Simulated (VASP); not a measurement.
The system is HfTaNO3.

```
CELL_PARAMETERS angstrom
3.52345 0.00000 0.00000
0.00000 3.58959 0.00000
0.00000 0.00000 5.29425
ATOMIC_POSITIONS crystal
Ta 0.50000 0.50000 0.76067
Hf 0.00000 0.00000 0.23807
O 0.00000 0.50000 0.05921
O 0.50000 0.00000 0.43836
O 0.00000 0.50000 0.57461
N 0.50000 0.00000 0.92908
```

The cell comes from a database or a generator and needn't be the stable form of this composition.

```yaml
Program: VASP 6.6.1
Task: single point
Functional: PBE
Potentials_or_basis: VASP PAW PBE potentials, release 64 (Ta_pv, Hf_pv, O, N)
Cutoff: 520 eV
k_mesh: 8 × 8 × 5
Occupations: fermi-dirac, width 0.05 eV
Spin: no spin polarisation
```

On this cell: pressure -0.8 GPa; largest force 0.048 eV/Å; band gap on the k mesh 1.90 eV, indirect (least direct gap 2.02 eV).

The same run follows on a disturbed copy (atoms moved at random, drawn with an rms of 0.05 Å):

```
CELL_PARAMETERS angstrom
3.52345 0.00000 0.00000
0.00000 3.58959 0.00000
0.00000 0.00000 5.29425
ATOMIC_POSITIONS crystal
Ta 0.50520 0.49385 0.76074
Hf 0.01680 0.98690 0.24321
O 0.99699 0.51362 0.06624
O 0.51516 0.01057 0.44107
O 0.00616 0.50440 0.56858
N 0.49407 0.00682 0.93145
```

**Question.** What does the disturbed cell give?

**Answer.** The energy moves by +17.2 meV/atom; pressure -0.6 GPa; largest force 1.784 eV/Å; band gap on the k mesh 1.97 eV, indirect (least direct gap 2.04 eV).

Forces on the atoms (eV/Å):
```
Ta   0.082  0.098  0.080
Hf   0.007  1.475  0.114
O   -0.047 -1.635 -0.713
O   -0.261  0.046  0.068
O    0.140  0.160  0.660
N    0.079 -0.143 -0.209
```

Stress tensor (GPa, compression positive):
```
-0.67  0.16  0.33
 0.16  0.07  2.53
 0.33  2.53 -1.23
```

Caveats: spin-orbit coupling is left out, which moves the levels of the heavy elements; an odd mesh through Γ misses points on the zone boundary, where band edges often lie.

Run times: of two timed runs behind this (PBE single point; inputs of 6 atoms), the shorter took 96 s of wall time and the longer 3.4 min, on one MPI rank of AMD EPYC 9R45 (Zen 5). Launch command: `mpirun -np 1 vasp_std > vasp.out`. The hosts were shared with other jobs, which can slow a run.
